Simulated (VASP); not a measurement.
# TlNi2S2 (I4/mmm) in VASP: a series of runs

TlNi2S2 is run at these levels: PBEsol+D3(BJ); tasks: single point, relaxation of cell and atoms.

Program: VASP 6.6.1. These are calculated values, not measurements. Logs are shortened: lines on timing, memory, paths and dates and some standing lists are left out, and cuts for length are marked.

### 1 The cell of the first run

Symmetry: I4/mmm, No. 139, tetragonal system. The conventional cell has a = 3.671 Å, b = 3.671 Å, c = 12.239 Å, α = 90.00°, β = 90.00°, γ = 90.00°. Within 4.3 Å of Tl (site symmetry 4/mmm) lie 10 S at 3.18 to 4.29 Å and 8 Ni at 3.57 Å and 4 Tl at 3.67 Å. Ni (site symmetry -4m2) has 4 S at 2.21 Å and 4 Ni at 2.60 Å within 2.9 Å. Within 2.9 Å of S (site symmetry 4mm) lie 4 Ni at 2.21 Å.

### 2 Single point, PBEsol+D3(BJ)

The input, INCAR:

```
PREC     = Accurate       # precision mode
ENCUT    = 520            # plane-wave cutoff, eV
EDIFF    = 1E-7           # SCF threshold, eV
ISMEAR   = 0              # smearing method
SIGMA    = 0.1            # smearing width, eV
LREAL    = F              # projectors in reciprocal space
LASPH    = T              # aspherical terms in the spheres
NELM     = 100            # most SCF steps
ALGO     = Normal         # electronic algorithm
ISIF     = 2              # what is computed and relaxed
LWAVE    = F              # write WAVECAR
LCHARG   = F              # write CHGCAR
GGA      = PS             # functional
IVDW     = 12             # dispersion correction
NBANDS   = 30             # bands
```

The input, KPOINTS:

```
regular mesh
0
Gamma
  8 8 8
```

The input, POSCAR:

```
TlNi2S2
1.0
   -1.8353803676      1.8353803676      6.1195921636
    1.8353803676     -1.8353803676      6.1195921636
    1.8353803676      1.8353803676     -6.1195921636
Tl Ni S
1 2 2
Direct
    0.0000000000      0.0000000000      0.0000000000
    0.7500000000      0.2500000000      0.5000000000
    0.2500000000      0.7500000000      0.5000000000
    0.3503878679      0.3503878679      0.0000000000
    0.6496121321      0.6496121321      0.0000000000
```

Potentials or basis: VASP PAW PBE potentials, release 64 (Tl_d, Ni, S).

Run with:

```bash
$ cat potpaw_PBE.64/Tl_d/POTCAR potpaw_PBE.64/Ni/POTCAR potpaw_PBE.64/S/POTCAR > POTCAR
$ mpirun -np 1 vasp_std > vasp.out
```

OUTCAR:

```text
PREC = Accurate
   ENCUT = 520
   EDIFF = 1E-7
   ISMEAR = 0
   LREAL = F
   LASPH = T
   NELM = 100
   ISIF = 2
   GGA = PS
   IVDW = 12
 IVDW          = 12

 ion  position               nearest neighbor table
   1  0.000  0.000  0.000-   5 3.18   5 3.18   5 3.18   4 3.18   5 3.18   4 3.18   4 3.18   4 3.18
                             2 3.57   3 3.57   2 3.57   3 3.57   2 3.57   2 3.57   3 3.57   3 3.57
   2  0.750  0.250  0.500-   4 2.21   5 2.21   4 2.21   5 2.21   3 2.60   3 2.60   3 2.60   3 2.60
                             1 3.57   1 3.57   1 3.57   1 3.57
   3  0.250  0.750  0.500-   4 2.21   5 2.21   4 2.21   5 2.21   2 2.60   2 2.60   2 2.60   2 2.60
                             1 3.57   1 3.57   1 3.57   1 3.57
   4  0.350  0.350  0.000-   2 2.21   3 2.21   3 2.21   2 2.21   1 3.18   1 3.18   1 3.18   1 3.18

   5  0.650  0.650  0.000-   3 2.21   2 2.21   2 2.21   3 2.21   1 3.18   1 3.18   1 3.18   1 3.18

  LATTYP: Found a body centered tetragonal cell.
 ALAT       =     3.6707607352
 C/A-ratio  =     3.3342364731

  Lattice vectors:

 A1 = (  -1.8353803676,   1.8353803676,   6.1195921636)
 A2 = (   1.8353803676,  -1.8353803676,   6.1195921636)
 A3 = (   1.8353803676,   1.8353803676,  -6.1195921636)

Analysis of symmetry for initial positions (statically):
=====================================================================
 Subroutine PRICEL returns:
 Original cell was already a primitive cell.

 Routine SETGRP: Setting up the symmetry group for a
 body centered tetragonal supercell.

 Subroutine GETGRP returns: Found 16 space group operations
 (whereof 16 operations were pure point group operations)
 out of a pool of 16 trial point group operations.

The static configuration has the point symmetry D_4h.

Analysis of symmetry for dynamics (positions and initial velocities):
=====================================================================
 Subroutine PRICEL returns:
 Original cell was already a primitive cell.

 Routine SETGRP: Setting up the symmetry group for a
 body centered tetragonal supercell.

 Subroutine GETGRP returns: Found 16 space group operations
 (whereof 16 operations were pure point group operations)
 out of a pool of 16 trial point group operations.

The dynamic configuration has the point symmetry D_4h.

 Subroutine INISYM returns: Found 16 space group operations
 (whereof 16 operations are pure point group operations),
 and found     1 'primitive' translations

----------------------------------------------------------------------------------------

                                     Primitive cell

  volume of cell :      82.4583

  direct lattice vectors                    reciprocal lattice vectors
    -1.835380368  1.835380368  6.119592164     0.000000000  0.272423095  0.081704791
     1.835380368 -1.835380368  6.119592164     0.272423095  0.000000000  0.081704791
     1.835380368  1.835380368 -6.119592164     0.272423095  0.272423095  0.000000000

  length of vectors
     6.647303998  6.647303998  6.647303998     0.284411701  0.284411701  0.385264435

  position of ions in fractional coordinates (direct lattice)
     0.000000000  0.000000000  0.000000000
     0.750000000  0.250000000  0.500000000
     0.250000000  0.750000000  0.500000000
     0.350387868  0.350387868  0.000000000
     0.649612132  0.649612132  0.000000000

  ion indices of the primitive-cell ions
   primitive index   ion index
                 1           1
                 2           2
                 3           3
                 4           4
                 5           5

----------------------------------------------------------------------------------------

 KPOINTS: regular mesh

Automatic generation of k-mesh.
 Grid dimensions read from file:
 generate k-points for:    8    8    8

 Generating k-lattice:

  Cartesian coordinates                     Fractional coordinates (reciprocal lattice)
     0.000000000  0.034052887  0.010213099     0.125000000  0.000000000  0.000000000
     0.034052887  0.000000000  0.010213099     0.000000000  0.125000000  0.000000000
     0.034052887  0.034052887  0.000000000     0.000000000  0.000000000  0.125000000

  Length of vectors
     0.035551463  0.035551463  0.048158054

  Shift w.r.t. Gamma in fractional coordinates (k-lattice)
     0.000000000  0.000000000  0.000000000

 Subroutine IBZKPT returns following result:
 ===========================================

 Found     59 irreducible k-points:

 Following reciprocal coordinates:
            Coordinates               Weight
  0.000000  0.000000  0.000000      1.000000
  0.125000  0.000000  0.000000      8.000000
  0.250000  0.000000  0.000000      8.000000
  0.375000 -0.000000  0.000000      8.000000
  0.500000  0.000000  0.000000      4.000000
  0.125000  0.125000  0.000000      8.000000
[... 16 lines left out ...]
  0.250000  0.125000  0.125000     16.000000
  0.375000  0.125000  0.125000      8.000000
 [... further k-points ...]
   k-points           NKPTS =     59   k-points in BZ     NKDIM =     59   number of bands    NBANDS=     30
   number of dos      NEDOS =    301   number of ions     NIONS =      5
   total plane-waves  NPLWV = 125000
   dimension x,y,z NGX =    50 NGY =   50 NGZ =   50
   dimension x,y,z NGXF=   100 NGYF=  100 NGZF=  100
   ions per type =               1   2   2
   NGX,Y,Z   is equivalent  to a cutoff of  12.50, 12.50, 12.50 a.u.
   NGXF,Y,Z  is equivalent  to a cutoff of  25.01, 25.01, 25.01 a.u.
 SYSTEM =  unknown system
   PREC   = accura    normal or accurate (medium, high low for compatibility)
   ISTART =      0    job   : 0-new  1-cont  2-samecut
   ICHARG =      2    charge: 1-file 2-atom 10-const
   ISPIN  =      1    spin polarized calculation?
   LNONCOLLINEAR =      F non collinear calculations
   LSORBIT =      F    spin-orbit coupling
   LASPH  =      T    aspherical Exc in radial PAW
   ENCUT  =  520.0 eV  38.22 Ry    6.18 a.u.  12.36 12.36 12.36*2*pi/ulx,y,z
   NELM   =    100;   NELMIN=  2; NELMDL= -5     # of ELM steps
   EDIFF  = 0.1E-06   stopping-criterion for ELM
   LREAL  =      F    real-space projection
   EDIFFG = 0.1E-05   stopping-criterion for IOM
   NSW    =      0    number of steps for IOM
   IBRION =     -1    ionic relax: 0-MD 1-quasi-New 2-CG
   NFREE  =      0    steps in history (QN), initial steepest desc. (CG)
   ISIF   =      2    stress and relaxation
   ISYM   =      2    0-nonsym 1-usesym 2-fastsym
   POTIM  = 0.5000    time-step for ionic-motion
   TEBEG  =    0.0;   TEEND  =   0.0 temperature during run
   PSTRESS=    0.0 pullay stress
   NELECT =      45.0000    total number of electrons
   NUPDOWN=      -1.0000    fix difference up-down
   EMIN   =  10.00;   EMAX   =-10.00  energy-range for DOS
   EFERMI =   0.00;   METHOD = LEGACY
   ISMEAR =     0;   SIGMA  =   0.10  broadening in eV -4-tet -1-fermi 0-gaus
   EFERMI_NEDOS =   21; number of points for ismear=-14 and -15
   IALGO  =     38    algorithm
   IMIX   =      4    mixing-type and parameters
     AMIX     =   0.40;   BMIX     =  1.00
     AMIX_MAG =   1.60;   BMIX_MAG =  1.00
  volume/ion in A,a.u.               =      16.49       111.29
  Fermi-wavevector in a.u.,A,eV,Ry     =   1.337830  2.528131 24.351543  1.789788
  Thomas-Fermi vector in A             =   2.466348
   LORBIT       =      0    0 simple, 1 ext, 2 COOP (PROOUT), +10 PAW based schemes
   GGA     = PS    functional components
   LHFCALC =     F    Hartree Fock is set to
   AEXX    =    0.0000 exact exchange contribution
   IVDW    =    12    specifies the selected vdW correction
   LEPSILON=     F    determine dielectric tensor
   LRPA    =     F    only Hartree local field effects (RPA)
 non-spin polarized calculation
 Gauss-broadening in eV      SIGMA  =   0.10
  energy-cutoff  :      520.00
  volume of cell :       82.46
 maximum number of plane-waves:      2248
 NGX is ok and might be reduce to    50
   NGX = 25   NGY = 25   NGZ = 25

 number of electron      44.9999998 magnetization

 Free energy of the ion-electron system (eV)
  ---------------------------------------------------
  ext. energy  EPLUGINS =         0.00000000
  ---------------------------------------------------
  free energy    TOTEN  =       -25.50976500 eV

  energy without entropy =      -25.48563303  energy(sigma->0) =      -25.49769902

 E-fermi :   7.7567     XC(G=0): -11.3371

 val. band max:        7.7545255518   @ k =   0.5000   0.1250   0.0000
 cond. band min:       7.7664526221   @ k =  -0.2500   0.3750   0.2500
 fundamental gap:      0.0119270702
 Fermi energy:         7.7567472863

 k-point     1 :       0.0000    0.0000    0.0000
  band No.  band energies     occupation
      1      -7.5429      2.00000
      2      -6.1138      2.00000
      3      -3.6254      2.00000
      4      -3.5197      2.00000
      5      -3.3613      2.00000
      6      -3.3613      2.00000
[... 22 lines left out ...]
     29      13.6880      0.00000
     30      13.6880      0.00000

 k-point     2 :       0.1250    0.0000    0.0000
  band No.  band energies     occupation
      1      -7.4360      2.00000
      2      -6.1188      2.00000
      3      -3.5996      2.00000
      4      -3.4943      2.00000
      5      -3.3568      2.00000
      6      -3.3567      2.00000
[... 22 lines left out ...]
     29      13.5379      0.00000
     30      14.3285      0.00000

 k-point     3 :       0.2500    0.0000    0.0000
  band No.  band energies     occupation
      1      -7.1446      2.00000
      2      -6.1428      2.00000
      3      -3.5617      2.00000
      4      -3.4168      2.00000
      5      -3.3455      2.00000
      6      -3.3453      2.00000
[... 22 lines left out ...]
     29      13.9997      0.00000
     30      14.2393      0.00000

 k-point     4 :       0.3750   -0.0000    0.0000
  band No.  band energies     occupation
      1      -6.7608      2.00000
      2      -6.2222      2.00000
      3      -3.5394      2.00000
      4      -3.3816      2.00000
      5      -3.3580      2.00000
      6      -3.3342      2.00000
[... 22 lines left out ...]
     29      13.6894      0.00000
     30      14.6036      0.00000

 k-point     5 :       0.5000    0.0000    0.0000
  band No.  band energies     occupation
      1      -6.4450      2.00000
      2      -6.3979      2.00000
      3      -3.5319      2.00000
      4      -3.3999      2.00000
      5      -3.3559      2.00000
      6      -3.3295      2.00000
[... 22 lines left out ...]
     29      13.6640      0.00000
     30      14.5262      0.00000
[... 526 lines left out ...]
     29      14.3966      0.00000
     30      16.5888      0.00000

 k-point    22 :       0.1250    0.1250    0.1250
  band No.  band energies     occupation
      1      -6.8222      2.00000
      2      -6.0568      2.00000
      3      -3.4462      2.00000
      4      -3.4314      2.00000
      5      -3.4072      2.00000
      6      -3.3652      2.00000
[... 22 lines left out ...]
     29      14.4108      0.00000
     30      14.4183      0.00000

 k-point    23 :       0.2500    0.1250    0.1250
  band No.  band energies     occupation
      1      -6.5023      2.00000
      2      -6.0673      2.00000
      3      -3.4593      2.00000
      4      -3.4306      2.00000
      5      -3.3831      2.00000
      6      -3.3673      2.00000
[... 22 lines left out ...]
     29      14.6039      0.00000
     30      14.8631      0.00000

 k-point    24 :       0.3750    0.1250    0.1250
  band No.  band energies     occupation
      1      -6.2738      2.00000
      2      -6.1609      2.00000
      3      -3.4396      2.00000
      4      -3.4185      2.00000
      5      -3.4177      2.00000
      6      -3.3809      2.00000
[... 22 lines left out ...]
     29      14.7102      0.00000
     30      15.2473      0.00000

 [... further k-points ...]

------------------------ aborting loop because EDIFF is reached ----------------------------------------

 Edisp (eV)   -1.76183

 E8    (eV) :    -1.1526

  FORCE on cell =-STRESS in cart. coord.  units (eV):
  Direction    XX          YY          ZZ          XY          YZ          ZX
  --------------------------------------------------------------------------------------
  -------------------------------------------------------------------------------------
  Total       0.13730     0.13730    -0.17822     0.00000    -0.00000     0.00000
  in kB       2.66780     2.66780    -3.46285     0.00000    -0.00000     0.00000
  external pressure =        0.62 kB  Pullay stress =        0.00 kB

 VOLUME and BASIS-vectors are now :
 -----------------------------------------------------------------------------
  energy-cutoff  :      520.00
  volume of cell :       82.46
      direct lattice vectors                 reciprocal lattice vectors
    -1.835380368  1.835380368  6.119592164     0.000000000  0.272423095  0.081704791
     1.835380368 -1.835380368  6.119592164     0.272423095  0.000000000  0.081704791
     1.835380368  1.835380368 -6.119592164     0.272423095  0.272423095  0.000000000

 POSITION                                       TOTAL-FORCE (eV/Angst)
 -----------------------------------------------------------------------------------
      0.00000      0.00000      0.00000        -0.000000     -0.000000     -0.000000
      0.00000      1.83538      3.05980        -0.000000     -0.000000      0.000000
      1.83538      0.00000      3.05980        -0.000000     -0.000000     -0.000000
      0.00000      0.00000      4.28846         0.000000      0.000000     -0.019339
      0.00000      0.00000      7.95072        -0.000000     -0.000000      0.019339
 -----------------------------------------------------------------------------------
    total drift:                               -0.000000     -0.000000      0.000000

  FREE ENERGIE OF THE ION-ELECTRON SYSTEM (eV)
  ---------------------------------------------------
  free  energy   TOTEN  =       -27.2715981107 eV

  energy  without entropy=      -27.2474661361  energy(sigma->0) =      -27.25953212
```

Wall time 7.8 min (1 thread of Intel Xeon Platinum 8259CL at 2.50GHz (Skylake/Cascade Lake), shared host); peak memory 0.44 GiB.

What came out:

* Free energy: -27.2716 eV
* Pressure: 0.1 GPa
* Largest force: 0.019 eV/Å
* Band gap on the k mesh: zero (an odd number of electrons rules out a gap without spin polarisation)
* Dispersion energy per atom: -0.352 eV

Forces on the atoms (eV/Å):
```
Tl   0.000  0.000  0.000
Ni   0.000  0.000  0.000
Ni   0.000  0.000  0.000
S    0.000  0.000 -0.019
S    0.000  0.000  0.019
```

Levels at points of the mesh, in eV from the Fermi level:
| k point | band 20 | band 21 | band 22 | band 23 | band 24 | band 25 |
| --- | --- | --- | --- | --- | --- | --- |
| (0.00, 0.00, 0.00) | -1.07 | -0.61 | 0.58 | 0.58 | 0.64 | 2.10 |
| (0.50, 0.00, 0.00) | -1.80 | -0.41 | 0.34 | 0.36 | 0.59 | 1.84 |
| (0.50, 0.50, 0.00) | -1.68 | -1.68 | -1.53 | -0.64 | -0.42 | 1.39 |
| (0.50, 0.50, 0.50) | -1.19 | -0.61 | 0.13 | 1.01 | 1.01 | 1.41 |

Caveat: the PAW data sets were made with another functional, which shifts forces and pressure a little; spin-orbit coupling is left out, which moves the levels of the heavy elements; the run has no spin polarisation. With open d or f shells a metallic result of PBEsol can be an artefact of self-interaction; +U or a hybrid may open a gap.

### 3 Relaxation of cell and atoms, PBEsol+D3(BJ)

This run uses another cell than the first one, of 18.36 Å³/atom.

The input, INCAR:

```
ALGO     = Normal         # electronic algorithm
EDIFF    = 1E-6           # SCF threshold, eV
EDIFFG   = -0.05          # ionic threshold
ENCUT    = 600            # plane-wave cutoff, eV
GGA      = PS             # functional
IBRION   = 2              # ionic algorithm
ISIF     = 3              # what is computed and relaxed
ISMEAR   = 0              # smearing method
IVDW     = 12             # dispersion correction
LASPH    = T              # aspherical terms in the spheres
LCHARG   = F              # write CHGCAR
LREAL    = F              # projectors in reciprocal space
LWAVE    = F              # write WAVECAR
NELM     = 100            # most SCF steps
NSW      = 100            # ionic steps
PREC     = Accurate       # precision mode
SIGMA    = 0.1            # smearing width, eV
```

The input, KPOINTS:

```
k-points
0
Gamma
  8 8 8
```

The input, POSCAR:

```
TlNi2S2
1.0
   -1.8960000000      1.8960000000      6.3850000000
    1.8960000000     -1.8960000000      6.3850000000
    1.8960000000      1.8960000000     -6.3850000000
Tl Ni S
1 2 2
Direct
    0.0000000000      0.0000000000      0.0000000000
    0.7500000000      0.2500000000      0.5000000000
    0.2500000000      0.7500000000      0.5000000000
    0.3600000000      0.3600000000      0.0000000000
    0.6400000000      0.6400000000      0.0000000000
```

Potentials or basis: VASP PAW PBE potentials, release 64 (Tl_d, Ni, S).

Run with:

```bash
$ cat potpaw_PBE.64/Tl_d/POTCAR potpaw_PBE.64/Ni/POTCAR potpaw_PBE.64/S/POTCAR > POTCAR
$ mpirun -np 1 vasp_std > vasp.out
```

Wall time 71 min (1 thread of Intel Xeon Platinum 8259CL at 2.50GHz (Skylake/Cascade Lake), shared host); peak memory 0.6 GiB.

It converged, with:

```yaml
Free_energy: -27.2756 eV
Relaxed_volume: 16.52 Å³/atom
Relaxed_cell: a = 6.612 Å, b = 6.612 Å, c = 6.612 Å, α = 147.62°, β = 147.62°, γ = 46.44°
Space_group_after_relaxing_to_0.1_Å: I4/mmm (No. 139)
Energy_gained_by_relaxing: 131.2 meV/atom
Ionic_steps: 9
Pressure_after_relaxing: -0.1 GPa
Largest_force_after_relaxing: 0.009 eV/Å
Band_gap_on_the_k_mesh: zero (an odd number of electrons rules out a gap without spin polarisation)
Dispersion_energy_per_atom: -0.352 eV
```

Forces in eV/Å, atoms in the order of the input:
```
Tl   0.000  0.000  0.000
Ni   0.000  0.000  0.000
Ni   0.000  0.000  0.000
S    0.000  0.000  0.009
S    0.000  0.000 -0.009
```

Stress tensor (GPa, compression positive):
```
-0.02  0.00  0.00
 0.00 -0.02  0.00
 0.00  0.00 -0.25
```

Step by step:
| step | energy change (eV) | largest force (eV/Å) | pressure (GPa) | volume (Å³) |
| --- | --- | --- | --- | --- |
| 1 | 0.0000 | 1.9457 | -11.85 | 91.81 |
| 2 | -0.4285 | 0.8166 | 11.28 | 74.92 |
| 3 | -0.6224 | 0.4169 | 0.55 | 80.28 |
| 4 | -0.6225 | 0.3748 | 1.00 | 80.06 |
| 5 | -0.6396 | 0.2399 | 0.72 | 80.72 |
| 6 | -0.6553 | 0.0440 | 0.56 | 82.08 |
| 7 | -0.6554 | 0.0772 | 0.51 | 82.23 |
| 8 | -0.6546 | 0.0885 | -0.79 | 83.13 |
| 9 | -0.6561 | 0.0093 | -0.10 | 82.58 |

Final structure:
```
Tl Ni S
1.0
    -1.84330    1.84330    6.07639
     1.84330   -1.84330    6.07639
     1.84330    1.84330   -6.07639
Tl Ni S
1 2 2
Direct
  0.00000 0.00000 0.00000
  0.75000 0.25000 0.50000
  0.25000 0.75000 0.50000
  0.35005 0.35005 0.00000
  0.64995 0.64995 0.00000
```

Levels at points of the mesh, in eV from the Fermi level:
| k point | band 18 | band 19 | band 20 | band 21 | band 22 | band 23 | band 24 | band 25 | band 26 | band 27 |
| --- | --- | --- | --- | --- | --- | --- | --- | --- | --- | --- |
| (0.00, 0.00, 0.00) | -1.38 | -1.09 | -1.09 | -0.64 | 0.58 | 0.58 | 0.73 | 2.05 | 4.44 | 4.90 |
| (0.50, 0.00, 0.00) | -2.19 | -2.06 | -1.78 | -0.39 | 0.32 | 0.35 | 0.61 | 1.84 | 4.35 | 4.88 |
| (0.50, 0.50, 0.00) | -2.14 | -2.01 | -1.70 | -1.70 | -1.52 | -0.65 | -0.45 | 1.41 | 2.54 | 2.63 |
| (0.50, 0.50, 0.50) | -1.31 | -1.21 | -1.21 | -0.64 | 0.15 | 1.01 | 1.01 | 1.41 | 4.29 | 4.47 |

Caveat: the PAW data sets were made with another functional, which shifts forces and pressure a little; spin-orbit coupling is left out, which moves the levels of the heavy elements; the run has no spin polarisation. With open d or f shells a metallic result of PBEsol can be an artefact of self-interaction; +U or a hybrid may open a gap.
